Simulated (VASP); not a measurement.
# BaS: convergence, excitons with model screening

BaS, Fm-3m (no. 225), 2 atoms in the cell. PBE, BSE with a model dielectric function; PAW potentials Ba_sv_GW, S_GW (PBE set). VASP 6.6.1.

Wanted: eps static mean within 1 %; spectrum broadened by 0.3 eV (imaginary part of ε) within 12 %.

k mesh of the G0W0 step: 4 × 4 × 4; Optimised for: spectrum.

POSCAR:
```
BaS
1.0
    0.0000000000      3.1937500000      3.1937500000
    3.1937500000      0.0000000000      3.1937500000
    3.1937500000      3.1937500000      0.0000000000
Ba S
1 1
Direct
    0.0000000000      0.0000000000      0.0000000000
    0.5000000000      0.5000000000      0.5000000000
```

The series start from Solver (IBSE): 3; Solver precision: High; Conduction bands in the pairs: 4; Valence bands in the pairs: 3; Largest pair energy, which also ends the spectrum (eV): 25; k mesh: 6 × 6 × 6. Each series keeps the choices made before it, and each single choice may use up half of a tolerance. Times cover all steps of a run.

## Solver (IBSE)

| Solver (IBSE) | Eps static mean | Spectrum broadened by 0.3 eV (imaginary part of ε), largest deviation against the largest value | Time (s) |
|---|---|---|---|
| 3 | 3.716 | 0 % | 58 |
| 2 | 3.716 | 0 % | 60 |
| 1 | 3.712 | 0.055 % | 74 |

Chosen: 3; no other choice that stays within half of the tolerance saves 30 % of the time.

## Solver precision

| Solver precision | Eps static mean | Spectrum broadened by 0.3 eV (imaginary part of ε), largest deviation against the largest value | Time (s) |
|---|---|---|---|
| Low | 3.716 | 0 % | 56 |
| Medium | 3.716 | 0 % | 56 |
| High (reference) | 3.716 | 0 % | 58 |

Chosen: Low, the loosest value from which every tighter one stays within half of the tolerance.

## Conduction bands in the pairs

| Conduction bands in the pairs | Eps static mean | Spectrum broadened by 0.3 eV (imaginary part of ε), largest deviation against the largest value | Time (s) |
|---|---|---|---|
| 1 | 2.082 | 85 % | 49 |
| 2 | 2.737 | 57 % | 51 |
| 4 | 3.716 | 26 % | 56 |
| 8 (reference) | 4.357 | 0 % | 71 |

Chosen: 8; the next looser run is off by more than half of the tolerance, so convergence isn't shown beyond this value.

## Valence bands in the pairs

| Valence bands in the pairs | Eps static mean | Spectrum broadened by 0.3 eV (imaginary part of ε), largest deviation against the largest value | Time (s) |
|---|---|---|---|
| 1 | 2.651 | 51 % | 65 |
| 2 | 3.845 | 15 % | 65 |
| 3 | 4.357 | 3.7 % | 71 |
| 4 | 4.424 | 2.8 % | 80 |
| 6 (reference) | 4.729 | 0 % | 102 |

Chosen: 6; the next looser run is off by more than half of the tolerance, so convergence isn't shown beyond this value.

## Largest pair energy, which also ends the spectrum (eV)

| Largest pair energy, which also ends the spectrum (eV) | Eps static mean | Spectrum broadened by 0.3 eV (imaginary part of ε), largest deviation against the largest value | Time (s) |
|---|---|---|---|
| 9 | 3.974 | 27 % | 86 |
| 13 | 4.357 | 3.7 % | 88 |
| 18 | 4.546 | 2.6 % | 92 |
| 25 (reference) | 4.729 | 0 % | 102 |

Chosen: 25; the next looser run is off by more than half of the tolerance, so convergence isn't shown beyond this value.

## k mesh

| k mesh | Eps static mean | Spectrum broadened by 0.3 eV (imaginary part of ε), largest deviation against the largest value |
|---|---|---|
| 4 × 4 × 4 | 4.948 | 13 % |
| 6 × 6 × 6 | 4.729 | 6.8 % |
| 8 × 8 × 8 (reference) | 4.709 | 0 % |

Chosen: 8 × 8 × 8; the next looser run is off by more than half of the tolerance, so convergence isn't shown beyond this value.

## All choices together

| Input | Eps static mean | Spectrum broadened by 0.3 eV (imaginary part of ε), largest deviation against the largest value |
|---|---|---|
| chosen settings | 4.709 | 0 % |
| reference settings throughout | 4.709 | 0 % |

The chosen settings stay within the tolerance of the reference run, but the reference itself isn't shown to be converged in: Conduction bands in the pairs, Valence bands in the pairs, Largest pair energy, which also ends the spectrum (eV), k mesh.

## The input

INCAR.step1:
```
SYSTEM = BaS
PREC     = Accurate       ! precision mode
ENCUT    = 270            ! plane-wave cutoff, eV
ISMEAR   = 0              ! smearing method
SIGMA    = 0.02           ! smearing width, eV
EDIFF    = 1E-8           ! SCF threshold, eV
LASPH    = .TRUE.         ! aspherical terms in the spheres
KPAR     = 4            
LWAVE    = .FALSE.        ! write WAVECAR
LCHARG   = .FALSE.        ! write CHGCAR
LEPSILON = .TRUE.         ! dielectric tensor by DFPT
LRPA     = .TRUE.        
```

INCAR.step2, as INCAR.step1 but for:
```
- LWAVE = .FALSE.
- LEPSILON = .TRUE.
- LRPA = .TRUE.
+ LWAVE = .TRUE.
```

INCAR.step3, as INCAR.step2 but for:
```
- EDIFF = 1E-8
+ EDIFF = 1E-7
+ ALGO = Exact
+ NELM = 1
+ LOPTICS = .TRUE.
+ ISTART = 1
+ NBANDS = 68
+ NEDOS = 2000
```

INCAR.step4, as INCAR.step3 but for:
```
- EDIFF = 1E-7
- ALGO = Exact
- NELM = 1
- LOPTICS = .TRUE.
- NEDOS = 2000
+ ALGO = EVGW0
+ NELMGW = 1
+ ENCUTGW = 120
+ NOMEGA = 96
+ OMEGAMAX = 20
+ NBANDSGW = 24
+ PRECFOCK = Fast
```

INCAR.step5:
```
SYSTEM = BaS
PREC     = Accurate       ! precision mode
ENCUT    = 270            ! plane-wave cutoff, eV
ISMEAR   = 0              ! smearing method
SIGMA    = 0.02           ! smearing width, eV
EDIFF    = 1E-7           ! SCF threshold, eV
LASPH    = .TRUE.         ! aspherical terms in the spheres
KPAR     = 4            
LWAVE    = .TRUE.         ! write WAVECAR
LCHARG   = .FALSE.        ! write CHGCAR
LOPTICS  = .TRUE.         ! frequency-dependent dielectric function
NBANDS   = 20             ! bands
NEDOS    = 2000           ! points of the DOS
```

INCAR.step6:
```
SYSTEM = BaS
PREC     = Accurate       ! precision mode
ENCUT    = 270            ! plane-wave cutoff, eV
ISMEAR   = 0              ! smearing method
SIGMA    = 0.02           ! smearing width, eV
EDIFF    = 1E-7           ! SCF threshold, eV
LASPH    = .TRUE.         ! aspherical terms in the spheres
KPAR     = 4            
LWAVE    = .FALSE.        ! write WAVECAR
LCHARG   = .FALSE.        ! write CHGCAR
ALGO     = TDHF           ! electronic algorithm
NBANDS   = 20             ! bands
NBANDSO  = 6            
NBANDSV  = 8            
IBSE     = 3            
LHARTREE = .TRUE.       
LADDER   = .TRUE.       
LFXC     = .FALSE.      
LHFCALC  = .TRUE.         ! exact exchange
LMODELHF = .TRUE.       
AEXX     = 0.2268         ! exact-exchange fraction
HFSCREEN = 1.17           ! screening, 1/A
SCISSOR  = 1.099        
ENCUTGW  = 120            ! cutoff of the response function
PRECFOCK = Fast         
ANTIRES  = 0            
OMEGAMAX = 25           
CSHIFT   = 0.15         
NOMEGA   = 1000           ! frequency points
ISTART   = 1            
BSEPREC  = Low           
```

KPOINTS.step1:
```
k-points
0
Gamma
  8 8 8
```

KPOINTS.step2:
```
k-points
0
Gamma
  4 4 4
```

KPOINTS.step5:
```
Automatic mesh
0
Gamma
  8 8 8
  0 0 0
```

Commands (each step's output is kept before the next begins):
```
cat potpaw_PBE.64/Ba_sv_GW/POTCAR potpaw_PBE.64/S_GW/POTCAR > POTCAR
cp INCAR.step1 INCAR
cp KPOINTS.step1 KPOINTS
mpirun -np 4 vasp_std > vasp.out
rm WAVECAR CHG
cp INCAR.step2 INCAR
cp KPOINTS.step2 KPOINTS
mpirun -np 4 vasp_std > vasp.out
cp INCAR.step3 INCAR
mpirun -np 4 vasp_std > vasp.out
cp INCAR.step4 INCAR
mpirun -np 4 vasp_std > vasp.out
rm W*.tmp WAVECAR CHG WAVEDER
cp INCAR.step5 INCAR
cp KPOINTS.step5 KPOINTS
mpirun -np 4 vasp_std > vasp.out
cp INCAR.step6 INCAR
mpirun -np 4 vasp_std > vasp.out
```

Limits: The 8×8×8 mesh is coarse for a spectrum: peaks stand apart that a denser mesh merges, and ε at zero frequency can be far too high; spin-orbit coupling is left out, which can matter with atoms this heavy; the scissor comes from a small G0W0 step, so absolute energies aren't converged; the pairs hold 6 valence and 8 conduction bands, and what lies beyond is missing from ε; spectra are compared up to 12 eV.

The chosen input took VASP 6.6.1 365 s on 4 cores (Intel Xeon 6975P-C (Granite Rapids)), a shared host.
